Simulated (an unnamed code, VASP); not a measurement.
# ZnS in two plane-wave programs, part 2 of 2

Aim: how closely do two programs agree when they are given the same cell, functional and k mesh? The cell is taken from a series of runs on this material, whose earlier steps may have relaxed, scaled, displaced or heated it; both programs get it as it stands.

VASP 6.6.1 and the unnamed code.

So far. Step 2 (VASP: single point, PBE, pair 1): The run ends at a pressure of 2.31 GPa.

### 6. VASP: single point, PBE, pair 2 (continued)

Level of this step: PBE; plane waves and PAW (Zn, S) (VASP).

Numbers of over 12 decimals in the logs are rounded to 6 here.

OUTCAR, selected parts (step 6):

```text
  Total        0.2266692      0.2266692      0.1250104      0.0000000      0.0000000      0.0000000
  in kB        9.1137203      9.1137203      5.0263124      0.0000000      0.0000000      0.0000000
  external PRESSURE =       7.7512510 kB  Pullay stress =       0.0000000 kB

 POSITION                                       TOTAL-FORCE (eV/Angst)
 -----------------------------------------------------------------------------------
      4.05300      4.05300      4.09353         0.000000      0.000000      0.000000
      0.00000      0.00000      0.00000        -0.000000     -0.000000     -0.000000
 -----------------------------------------------------------------------------------
    total drift:                                0.000000      0.000000      0.000001

  FREE ENERGIE OF THE ION-ELECTRON SYSTEM (eV)
  ---------------------------------------------------
  free  energy   TOTEN  =        -6.8486675621 eV

  energy  without entropy=       -6.8486675621  energy(sigma->0) =       -6.84866756

[... 1 part as in an earlier step ...]

[... 2 further parts left out ...]
[key lines of the parts left out:]
E-fermi :   3.0557
```

The run ends at a pressure of 0.78 GPa.

### 7. Differences

Both answers:

```
              quantity  unnamed  VASP  difference
gap on the k mesh (eV)   2.054  2.057      -0.003
```

A gap on the mesh is an upper bound, since the band edges may lie between its points.

### 8. VASP: single point, PBE, pair 3

With cell and atoms fixed, the geometry can't cause a difference; cores, projectors, grids and the points listed under the comparison can. The cell compared in this pair holds 40.24 Å³, against 39.85 Å³ for the pair before.

Input file INCAR:

```
SYSTEM = ZnS
PREC = Accurate
ENCUT = 400
EDIFF = 1E-06
NELM = 120
ISMEAR = 0
SIGMA = 0.01
LREAL = .FALSE.
ALGO = Normal
GGA = PE
NBANDS = 15
LORBIT = 11
LWAVE = .FALSE.
LCHARG = .FALSE.
ISIF = 2
LASPH = .TRUE.
GGA_COMPAT = .FALSE.
EFERMI = MIDGAP
```

Input file POSCAR:

```
ZnS
1.0
    0.0000000000      2.7020000000      2.7560400000
    2.7020000000      0.0000000000      2.7560400000
    2.7020000000      2.7020000000      0.0000000000
Zn S
1 1
Direct
    0.7500000000      0.7500000000      0.7500000000
    1.0000000000      0.0000000000      1.0000000000
```

Input file KPOINTS:

```
Automatic mesh
0
Gamma
8 8 8
0 0 0
```

PAW data sets: Zn and S (PBE family, release 64).

Launch:

```console
$ mpirun -np 1 vasp_std
```

The program printed:

```text
[... set-up lines as in an earlier step ...]
 entering main loop
       N       E                     dE             d eps       ncg     rms          rms(c)
DAV:   1     0.741805612746E+02    0.74181E+02   -0.74485E+03  1770   0.118E+03
DAV:   2    -0.258353586417E+01   -0.76764E+02   -0.71645E+02  2092   0.235E+02
DAV:   3    -0.723179409018E+01   -0.46483E+01   -0.46306E+01  2190   0.580E+01
DAV:   4    -0.727628189992E+01   -0.44488E-01   -0.44479E-01  2148   0.603E+00
[...]
DAV:  10    -0.684931850972E+01   -0.16760E-03   -0.19216E-04  2050   0.145E-01    0.493E-02
DAV:  11    -0.684931615750E+01    0.23522E-05   -0.32962E-05  2225   0.926E-02    0.622E-03
DAV:  12    -0.684931712300E+01   -0.96550E-06   -0.37112E-06  2078   0.224E-02
   1 F= -.68493171E+01 E0= -.68493171E+01  d E =0.000000E+00
```

Parts of OUTCAR (step 8):

```text
  Total        0.0860502      0.0860502     -0.1238410      0.0000000      0.0000000     -0.0000000
  in kB        3.4259110      3.4259110     -4.9304765      0.0000000      0.0000000     -0.0000000
  external PRESSURE =       0.6404485 kB  Pullay stress =       0.0000000 kB

 POSITION                                       TOTAL-FORCE (eV/Angst)
 -----------------------------------------------------------------------------------
      4.05300      4.05300      4.13406         0.000000      0.000000      0.000000
      0.00000      0.00000      0.00000         0.000000      0.000000     -0.000000
 -----------------------------------------------------------------------------------
    total drift:                               -0.000000     -0.000000      0.000001

  FREE ENERGIE OF THE ION-ELECTRON SYSTEM (eV)
  ---------------------------------------------------
  free  energy   TOTEN  =        -6.8493171230 eV

  energy  without entropy=       -6.8493171230  energy(sigma->0) =       -6.84931712

[... 1 part as in an earlier step ...]

[... 2 further parts left out ...]
[key lines of the parts left out:]
E-fermi :   2.9490
```

The run ends at a pressure of 0.06 GPa.

### 9. The unnamed code: single point, PBE, pair 3

The same cell, functional and mesh now go to the unnamed code, which takes its cutoff from its data sets.

The cell is taken from a series of runs on this material, whose earlier steps may have relaxed, scaled, displaced or heated it; both programs get it as it stands.

Input file input.yaml:

```yaml
crystal:
  lattice:
    - [0.0, 2.702, 2.75604]
    - [2.702, 0.0, 2.75604]
    - [2.702, 2.702, 0.0]
  atoms:
    - { symbol: Zn, position: [0.75, 0.75, 0.75] }
    - { symbol: S, position: [0.0, 0.0, 0.0] }
kpoints:
  mp_grid: { grid: [8, 8, 8] }
scf:
  occupations: { method: fixed }
hamiltonian:
  xc: pbe
  pseudopotentials: { kind: paw }
output:
  optics:
    e_range: [0, 14]
    de: 0.05
    sigma: 0.1
    nscf_kmesh: { grid: [8, 8, 8] }
    bands: { spectra_wanted_up_to: 14 }
```

Launch:

```console
$ dft run input.yaml --threads 4 --pin off --max-ram 8192MiB --backend cpu --events-out ev --progress --plain --runs-dir out
```

The program printed:

```text
[...]
Crystal: 2 atoms, lattice volume = 40.243 Å³
Basis set: ecut = 420 eV, 789 PW (Γ)
Bands: 13, of which v1, the nominal top of the filled ones, is band 9 counted from 1 (8 counted from 0)
Symmetry: 8 space group operations
[...]
k-points: 59 of 512 (time reversal used)
[...]
Fermi energy:    5.555400 eV
[...]
--- Band table (eV; the first three rows and the last of 59) ---
  k-point 0: bands = [... 5 lower, -0.2480, 5.4840, 5.5554, 5.5554, 7.5542, 11.9174, 11.9183, 11.9183]
  k-point 1: bands = [... 5 lower, -0.2502, 4.4293, 5.3614, 5.4185, 8.3774, 11.8068, 12.1614, 12.1703]
  k-point 2: bands = [... 5 lower, -0.2488, 2.7464, 5.0396, 5.1192, 8.9412, 12.3537, 12.5348, 12.5655]
  k-point 58: bands = [... 5 lower, -0.0618, 0.9757, 3.4515, 3.4515, 9.0462, 9.7248, 16.2017, 17.3612]
[key lines of the parts left out:]
SCF converged after 8 iterations
Free energy (F): -4222.732779 eV
```

It took 15 s on 4 threads of Intel Xeon at 2.50GHz (Skylake/Cascade Lake), shared host; peak memory 0.6 GiB.

### 10. Differences

The two programs side by side:

```csv
quantity,unnamed code,VASP,difference
gap on the k mesh (eV),1.999,2.001,-0.002
```

A gap on the mesh is an upper bound, since the band edges may lie between its points.

### 11. Results

```json
{
  "difference in gap on the k mesh (single point, PBE, pair 1)": "-0.0040 eV",
  "difference in gap on the k mesh (single point, PBE, pair 2)": "-0.0027 eV",
  "difference in gap on the k mesh (single point, PBE, pair 3)": "-0.0022 eV"
}
```

The difference in gap on the k mesh is -0.0040 eV (single point, PBE, pair 1), within the 0.08 eV picked in this series as the mark of a large difference. 1 further pair of this series is not shown here. How closely two codes agree says nothing of how well the functional describes the real material.

[Lines on the potential files, build, host, timing and source positions are cut from VASP's logs without a mark.]

[Logs are printed without paths, hosts, clocks, repeated set-up lines and the standing remarks that a program may print on its own settings, such as how far it seeks lower states.]

[Hosts, paths, dates, database ids (printed as entryN), source tags and the programs' standing remarks are cut or masked in the printed files.]

[VASP runs that did not converge can be left out without a line of their own.]
